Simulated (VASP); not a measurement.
# TmBRh3 (Pm-3m) in VASP: relaxation of cell and atoms with r2SCAN+rVV10

Aim: the relaxation of cell and atoms of TmBRh3 with r2SCAN+rVV10.

Everything below comes from runs of VASP 6.6.1. Logs are shortened: lines on timing, memory, paths and dates and some standing lists are left out, and cuts for length are marked.

### Step 1. The cell of the first run

The structure is cubic, space group Pm-3m (No. 221). The conventional cell has a = 4.095 Å, b = 4.095 Å, c = 4.095 Å, α = 90.00°, β = 90.00°, γ = 90.00°. Tm (site symmetry m-3m) has 12 Rh at 2.90 Å and 8 B at 3.55 Å within 3.8 Å. Within 2.7 Å of B (site symmetry m-3m) lie 6 Rh at 2.05 Å. Rh (site symmetry 4/mmm) has 2 B at 2.05 Å within 2.7 Å.

### Step 2. Relaxation of cell and atoms, r2SCAN+rVV10, collinear spin, ferromagnetic start

File POSCAR:

```
TmBRh3
1.0
    4.0950000000      0.0000000000      0.0000000000
    0.0000000000      4.0950000000      0.0000000000
    0.0000000000      0.0000000000      4.0950000000
Tm B Rh
1 1 3
Direct
    0.0000000000      0.0000000000      0.0000000000
    0.5000000000      0.5000000000      0.5000000000
    0.0000000000      0.5000000000      0.5000000000
    0.5000000000      0.0000000000      0.5000000000
    0.5000000000      0.5000000000      0.0000000000
```

File INCAR.step1:

```
SYSTEM = TmBRh3
PREC = Accurate ; ENCUT = 600
ISMEAR = 0 ; SIGMA = 0.1
LREAL = .False. ; LASPH = .True.
NELM = 150 ; ISPIN = 2
MAGMOM = 2 0 0 0 0 ; LMAXMIX = 6
GGA = PE ; ALGO = Normal
EDIFF = 1E-4 ; LWAVE = .True.
LCHARG = .False. ; KPAR = 4
```

File INCAR.step2:

```
SYSTEM = TmBRh3
PREC = Accurate ; ENCUT = 600
EDIFF = 1E-7 ; ISMEAR = 0
SIGMA = 0.1 ; LREAL = .False.
LASPH = .True. ; NELM = 150
ALGO = Normal ; ISIF = 3
LWAVE = .False. ; LCHARG = .False.
ISPIN = 2 ; MAGMOM = 2 0 0 0 0
LORBIT = 11 ; LMAXMIX = 6
METAGGA = R2SCAN ; LMIXTAU = .True.
LUSE_VDW = .True. ; IVDW_NL = 2
BPARAM = 11.95 ; CPARAM = 0.0093
IBRION = 2 ; NSW = 80
EDIFFG = -0.005 ; ISTART = 1
KPAR = 4
```

File KPOINTS:

```
regular mesh
0
Gamma
  8 8 8
  0 0 0
```

Potentials or basis: VASP PAW PBE potentials, release 64 (Tm, B, Rh_pv).

On the command line:

```console
cat potpaw_PBE.64/Tm/POTCAR potpaw_PBE.64/B/POTCAR potpaw_PBE.64/Rh_pv/POTCAR > POTCAR
cp INCAR.step1 INCAR
mpirun -np 4 vasp_std > vasp.out
cp INCAR.step2 INCAR
mpirun -np 4 vasp_std > vasp.out
```

OUTCAR:

```text
SYSTEM = TmBRh3
   PREC = Accurate
   ENCUT = 600
   EDIFF = 1E-7
   ISMEAR = 0
   LREAL = .False.
   LASPH = .True.
   NELM = 150
   ISIF = 3
   ISPIN = 2
   LORBIT = 11
   METAGGA = R2SCAN
   IVDW_NL = 2
   BPARAM = 11.95
   IBRION = 2
   NSW = 80
   EDIFFG = -0.005
   ISTART = 1

 ion  position               nearest neighbor table
   1  0.000  0.000  0.000-   3 2.90   4 2.90   5 2.90   3 2.90   4 2.90   3 2.90   5 2.90   3 2.90
                             4 2.90   5 2.90   4 2.90   5 2.90
   2  0.500  0.500  0.500-   3 2.05   4 2.05   5 2.05   5 2.05   4 2.05   3 2.05
   3  0.000  0.500  0.500-   2 2.05   2 2.05   4 2.90   5 2.90   1 2.90   5 2.90   1 2.90   4 2.90
                             1 2.90   1 2.90   4 2.90   5 2.90   5 2.90   4 2.90
   4  0.500  0.000  0.500-   2 2.05   2 2.05   3 2.90   5 2.90   1 2.90   5 2.90   1 2.90   3 2.90
                             5 2.90   5 2.90   1 2.90   3 2.90   1 2.90   3 2.90
   5  0.500  0.500  0.000-   2 2.05   2 2.05   3 2.90   4 2.90   1 2.90   3 2.90   4 2.90   1 2.90
                             4 2.90   4 2.90   1 2.90   3 2.90   3 2.90   1 2.90

  LATTYP: Found a simple cubic cell.
 ALAT       =     4.0950000000

  Lattice vectors:

 A1 = (   4.0950000000,   0.0000000000,   0.0000000000)
 A2 = (   0.0000000000,   4.0950000000,   0.0000000000)
 A3 = (   0.0000000000,   0.0000000000,   4.0950000000)

Analysis of symmetry for initial positions (statically):
=====================================================================
 Subroutine PRICEL returns:
 Original cell was already a primitive cell.

 Routine SETGRP: Setting up the symmetry group for a
 simple cubic supercell.

 Subroutine GETGRP returns: Found 48 space group operations
 (whereof 48 operations were pure point group operations)
 out of a pool of 48 trial point group operations.

The static configuration has the point symmetry O_h .

Analysis of symmetry for dynamics (positions and initial velocities):
=====================================================================
 Subroutine PRICEL returns:
 Original cell was already a primitive cell.

 Routine SETGRP: Setting up the symmetry group for a
 simple cubic supercell.

 Subroutine GETGRP returns: Found 48 space group operations
 (whereof 48 operations were pure point group operations)
 out of a pool of 48 trial point group operations.

The dynamic configuration has the point symmetry O_h .

Analysis of structural, dynamic, and magnetic symmetry:
=====================================================================
 Subroutine PRICEL returns:
 Original cell was already a primitive cell.

 Routine SETGRP: Setting up the symmetry group for a
 simple cubic supercell.

 Subroutine GETGRP returns: Found 48 space group operations
 (whereof 48 operations were pure point group operations)
 out of a pool of 48 trial point group operations.

The overall configuration has the point symmetry O_h .

 Subroutine INISYM returns: Found 48 space group operations
 (whereof 48 operations are pure point group operations),
 and found     1 'primitive' translations

----------------------------------------------------------------------------------------

                                     Primitive cell

  volume of cell :      68.6692

  direct lattice vectors                    reciprocal lattice vectors
     4.095000000  0.000000000  0.000000000     0.244200244  0.000000000  0.000000000
     0.000000000  4.095000000  0.000000000     0.000000000  0.244200244  0.000000000
     0.000000000  0.000000000  4.095000000     0.000000000  0.000000000  0.244200244

  length of vectors
     4.095000000  4.095000000  4.095000000     0.244200244  0.244200244  0.244200244

  position of ions in fractional coordinates (direct lattice)
     0.000000000  0.000000000  0.000000000
     0.500000000  0.500000000  0.500000000
     0.000000000  0.500000000  0.500000000
     0.500000000  0.000000000  0.500000000
     0.500000000  0.500000000  0.000000000

  ion indices of the primitive-cell ions
   primitive index   ion index
                 1           1
                 2           2
                 3           3
                 4           4
                 5           5

----------------------------------------------------------------------------------------

 KPOINTS: regular mesh

Automatic generation of k-mesh.
 Grid dimensions read from file:
 generate k-points for:    8    8    8

 Generating k-lattice:

  Cartesian coordinates                     Fractional coordinates (reciprocal lattice)
     0.030525031  0.000000000  0.000000000     0.125000000  0.000000000  0.000000000
     0.000000000  0.030525031  0.000000000     0.000000000  0.125000000  0.000000000
     0.000000000  0.000000000  0.030525031     0.000000000  0.000000000  0.125000000

  Length of vectors
     0.030525031  0.030525031  0.030525031

  Shift w.r.t. Gamma in fractional coordinates (k-lattice)
     0.000000000  0.000000000  0.000000000

 Subroutine IBZKPT returns following result:
 ===========================================

 Found     35 irreducible k-points:

 Following reciprocal coordinates:
            Coordinates               Weight
  0.000000  0.000000  0.000000      1.000000
  0.125000  0.000000  0.000000      6.000000
  0.250000  0.000000  0.000000      6.000000
  0.375000  0.000000  0.000000      6.000000
  0.500000  0.000000  0.000000      3.000000
  0.125000  0.125000  0.000000     12.000000
[... 16 lines left out ...]
  0.375000  0.375000  0.125000     24.000000
  0.500000  0.375000  0.125000     24.000000
 [... further k-points ...]
   k-points           NKPTS =     35   k-points in BZ     NKDIM =     35   number of bands    NBANDS=     43
   number of dos      NEDOS =    301   number of ions     NIONS =      5
   total plane-waves  NPLWV =  46656
   dimension x,y,z NGX =    36 NGY =   36 NGZ =   36
   dimension x,y,z NGXF=    72 NGYF=   72 NGZF=   72
   ions per type =               1   1   3
   NGX,Y,Z   is equivalent  to a cutoff of  14.62, 14.62, 14.62 a.u.
   NGXF,Y,Z  is equivalent  to a cutoff of  29.23, 29.23, 29.23 a.u.
 SYSTEM =  TmBRh3
   PREC   = accura    normal or accurate (medium, high low for compatibility)
   ISTART =      1    job   : 0-new  1-cont  2-samecut
   ICHARG =      0    charge: 1-file 2-atom 10-const
   ISPIN  =      2    spin polarized calculation?
   LNONCOLLINEAR =      F non collinear calculations
   LSORBIT =      F    spin-orbit coupling
   LASPH  =      T    aspherical Exc in radial PAW
   ENCUT  =  600.0 eV  44.10 Ry    6.64 a.u.   8.18  8.18  8.18*2*pi/ulx,y,z
   NELM   =    150;   NELMIN=  2; NELMDL=  0     # of ELM steps
   EDIFF  = 0.1E-06   stopping-criterion for ELM
   LREAL  =      F    real-space projection
   EDIFFG = -.5E-02   stopping-criterion for IOM
   NSW    =     80    number of steps for IOM
   IBRION =      2    ionic relax: 0-MD 1-quasi-New 2-CG
   NFREE  =      1    steps in history (QN), initial steepest desc. (CG)
   ISIF   =      3    stress and relaxation
   ISYM   =      2    0-nonsym 1-usesym 2-fastsym
   POTIM  = 0.5000    time-step for ionic-motion
   TEBEG  =    0.0;   TEEND  =   0.0 temperature during run
   PSTRESS=    0.0 pullay stress
   NELECT =      71.0000    total number of electrons
   NUPDOWN=      -1.0000    fix difference up-down
   EMIN   =  10.00;   EMAX   =-10.00  energy-range for DOS
   EFERMI =   0.00;   METHOD = LEGACY
   ISMEAR =     0;   SIGMA  =   0.10  broadening in eV -4-tet -1-fermi 0-gaus
   EFERMI_NEDOS =   21; number of points for ismear=-14 and -15
   IALGO  =     38    algorithm
   IMIX   =      4    mixing-type and parameters
     AMIX     =   0.40;   BMIX     =  1.00
     AMIX_MAG =   1.60;   BMIX_MAG =  1.00
  volume/ion in A,a.u.               =      13.73        92.68
  Fermi-wavevector in a.u.,A,eV,Ry     =   1.655416  3.128282 37.285416  2.740401
  Thomas-Fermi vector in A             =   2.743515
   LORBIT       =     11    0 simple, 1 ext, 2 COOP (PROOUT), +10 PAW based schemes
   METAGGA = R2SCAN    functional components
   LHFCALC =     F    Hartree Fock is set to
   AEXX    =    0.0000 exact exchange contribution
   IVDW_NL    =     2    kernel type
   BPARAM     =11.9500
   IVDW    =     0    specifies the selected vdW correction
   LEPSILON=     F    determine dielectric tensor
   LRPA    =     F    only Hartree local field effects (RPA)
 conjugate gradient relaxation of ions
 spin polarized calculation
 Gauss-broadening in eV      SIGMA  =   0.10
  energy-cutoff  :      600.00
  volume of cell :       68.67
 maximum number of plane-waves:      2320
 NGX is ok and might be reduce to    36
   NGX = 17   NGY = 17   NGZ = 17

--------------------------------------- Ionic step        1  -------------------------------------------

 number of electron      70.9999994 magnetization       1.8260335

 Free energy of the ion-electron system (eV)
  ---------------------------------------------------
  ext. energy  EPLUGINS =         0.00000000
  ---------------------------------------------------
  free energy    TOTEN  =      -116.99119845 eV

  energy without entropy =     -116.91739805  energy(sigma->0) =     -116.95429825

------------------------ aborting loop because EDIFF is reached ----------------------------------------

  FORCE on cell =-STRESS in cart. coord.  units (eV):
  Direction    XX          YY          ZZ          XY          YZ          ZX
  --------------------------------------------------------------------------------------
  -------------------------------------------------------------------------------------
  Total        3.9661395      3.9661395      3.9661395      0.0000000     -0.0000000      0.0000000
  in kB       92.5373046     92.5373046     92.5373046      0.0000000     -0.0000000      0.0000000
  external PRESSURE =      92.5373046 kB  Pullay stress =       0.0000000 kB
[... 106 lines left out ...]
--------------------------------------- Ionic step        4  -------------------------------------------

 number of electron      71.0000015 magnetization       1.8608867

 Free energy of the ion-electron system (eV)
  ---------------------------------------------------
  ext. energy  EPLUGINS =         0.00000000
  ---------------------------------------------------
  free energy    TOTEN  =      -117.07504718 eV

  energy without entropy =     -116.99904550  energy(sigma->0) =     -117.03704634

 E-fermi :   7.9157     XC(G=0): -14.0806

 val. band max:        7.9076243440   @ k =   0.5000   0.1250   0.1250
 cond. band min:       7.9161122118   @ k =   0.3750   0.1250   0.1250
 fundamental gap:      0.0084878678
 Fermi energy:         7.9157109438

 spin component 1

 k-point     1 :       0.0000    0.0000    0.0000
  band No.  band energies     occupation
      1     -44.2724      1.00000
      2     -39.9834      1.00000
      3     -39.9834      1.00000
      4     -39.9834      1.00000
      5     -39.4530      1.00000
      6     -39.4530      1.00000
[... 1093 lines left out ...]
     42      12.0274      0.00000
     43      13.9822      0.00000

 [... further k-points ...]

 spin component 2

 k-point     1 :       0.0000    0.0000    0.0000
  band No.  band energies     occupation
      1     -43.3243      1.00000
      2     -39.9464      1.00000
      3     -39.9464      1.00000
      4     -39.9464      1.00000
      5     -39.4138      1.00000
      6     -39.4138      1.00000
[... 1127 lines left out ...]
  FREE ENERGIE OF THE ION-ELECTRON SYSTEM (eV)
  ---------------------------------------------------
  free  energy   TOTEN  =      -117.0750471830 eV

  energy  without entropy=     -116.9990455004  energy(sigma->0) =     -117.03704634

 reached required accuracy - stopping structural energy minimisation

 total charge

# of ion       s       p       d       f       tot
--------------------------------------------------
    1        2.178   5.992   0.510  12.235  20.914
    2        0.771   1.153   0.000   0.000   1.924
    3        0.400   6.291   7.265   0.000  13.955
    4        0.400   6.291   7.265   0.000  13.955
    5        0.400   6.291   7.265   0.000  13.955
--------------------------------------------------
tot          4.148  26.016  22.305  12.235  64.704

 magnetization (x)

# of ion       s       p       d       f       tot
--------------------------------------------------
    1        0.005  -0.029  -0.004   1.720   1.692
    2        0.001   0.002   0.000   0.000   0.003
    3       -0.000   0.001   0.035   0.000   0.036
    4       -0.000   0.001   0.035   0.000   0.036
    5       -0.000   0.001   0.035   0.000   0.036
--------------------------------------------------
tot          0.005  -0.022   0.101   1.720   1.804
```

Wall time 41 min (4 MPI ranks of Intel Xeon Platinum 8559C (Emerald Rapids), shared host); peak memory 0.66 GiB.

What came out:

```
Free energy                                           : -117.0750 eV
Relaxed volume                                        : 14.33 Å³/atom
Relaxed cell                                          : a = 4.153 Å, b = 4.153 Å, c = 4.153 Å, α = 90.00°, β = 90.00°, γ = 90.00°
Space group after relaxing (to 0.1 Å)                 : Pm-3m (No. 221)
Energy gained by relaxing                             : 16.8 meV/atom
Ionic steps                                           : 4
Pressure after relaxing                               : 0.0 GPa
Net moment                                            : 1.86 μB per cell
Site moments                                          : Tm +1.69; B +0.00; Rh +0.04 μB
Valence electrons inside the program's atomic spheres : Tm 20.91; B 1.92; Rh 13.96
```

Step by step:
| step | energy change (eV) | largest force (eV/Å) | pressure (GPa) | volume (Å³) |
| --- | --- | --- | --- | --- |
| 1 | 0.0000 | 0.0000 | 9.25 | 68.67 |
| 2 | 0.1207 | 0.0000 | -12.44 | 76.86 |
| 3 | -0.0837 | 0.0000 | -0.47 | 71.81 |
| 4 | -0.0838 | 0.0000 | -0.03 | 71.65 |

Final structure:
```yaml
crystal:
  lattice:
    - [4.15335, 0.00000, 0.00000]
    - [0.00000, 4.15335, 0.00000]
    - [0.00000, 0.00000, 4.15335]
  atoms:
    - { symbol: Tm, position: [0.00000, 0.00000, 0.00000] }
    - { symbol: B, position: [0.50000, 0.50000, 0.50000] }
    - { symbol: Rh, position: [0.00000, 0.50000, 0.50000] }
    - { symbol: Rh, position: [0.50000, 0.00000, 0.50000] }
    - { symbol: Rh, position: [0.50000, 0.50000, 0.00000] }
```

Levels at points of the mesh, in eV from the Fermi level:
Spin up:
```tsv
k point	band 34	band 35	band 36	band 37	band 38	band 39
(0.00, 0.00, 0.00)	-0.63	-0.63	0.30	0.35	0.35	0.35
(0.50, 0.00, 0.00)	-1.12	-1.12	-0.75	0.35	2.22	2.22
(0.50, 0.50, 0.00)	-1.48	-1.16	-0.73	-0.34	1.73	1.73
(0.50, 0.50, 0.50)	0.16	0.16	0.16	1.63	1.63	1.63
```
Spin down:
| k point | band 32 | band 33 | band 34 | band 35 | band 36 | band 37 | band 38 | band 39 |
| --- | --- | --- | --- | --- | --- | --- | --- | --- |
| (0.00, 0.00, 0.00) | 0.03 | 0.03 | 0.04 | 0.36 | 0.40 | 0.40 | 0.40 | 1.13 |
| (0.50, 0.00, 0.00) | -0.67 | -0.07 | -0.07 | 0.02 | 0.40 | 1.19 | 2.28 | 2.28 |
| (0.50, 0.50, 0.00) | -0.61 | -0.31 | -0.07 | -0.05 | -0.05 | 1.19 | 1.78 | 1.78 |
| (0.50, 0.50, 0.50) | -0.16 | 0.21 | 0.21 | 0.21 | 1.14 | 1.72 | 1.72 | 1.72 |

Caveat: the magnetic or orbital state may not be the lowest; the PAW data sets were made with another functional, which shifts forces and pressure a little; spin-orbit coupling is left out, which moves the levels of the heavy elements; semilocal functionals describe open f shells poorly, which spoils levels, moments and volumes. Zero-point motion and thermal expansion aren't in these numbers.
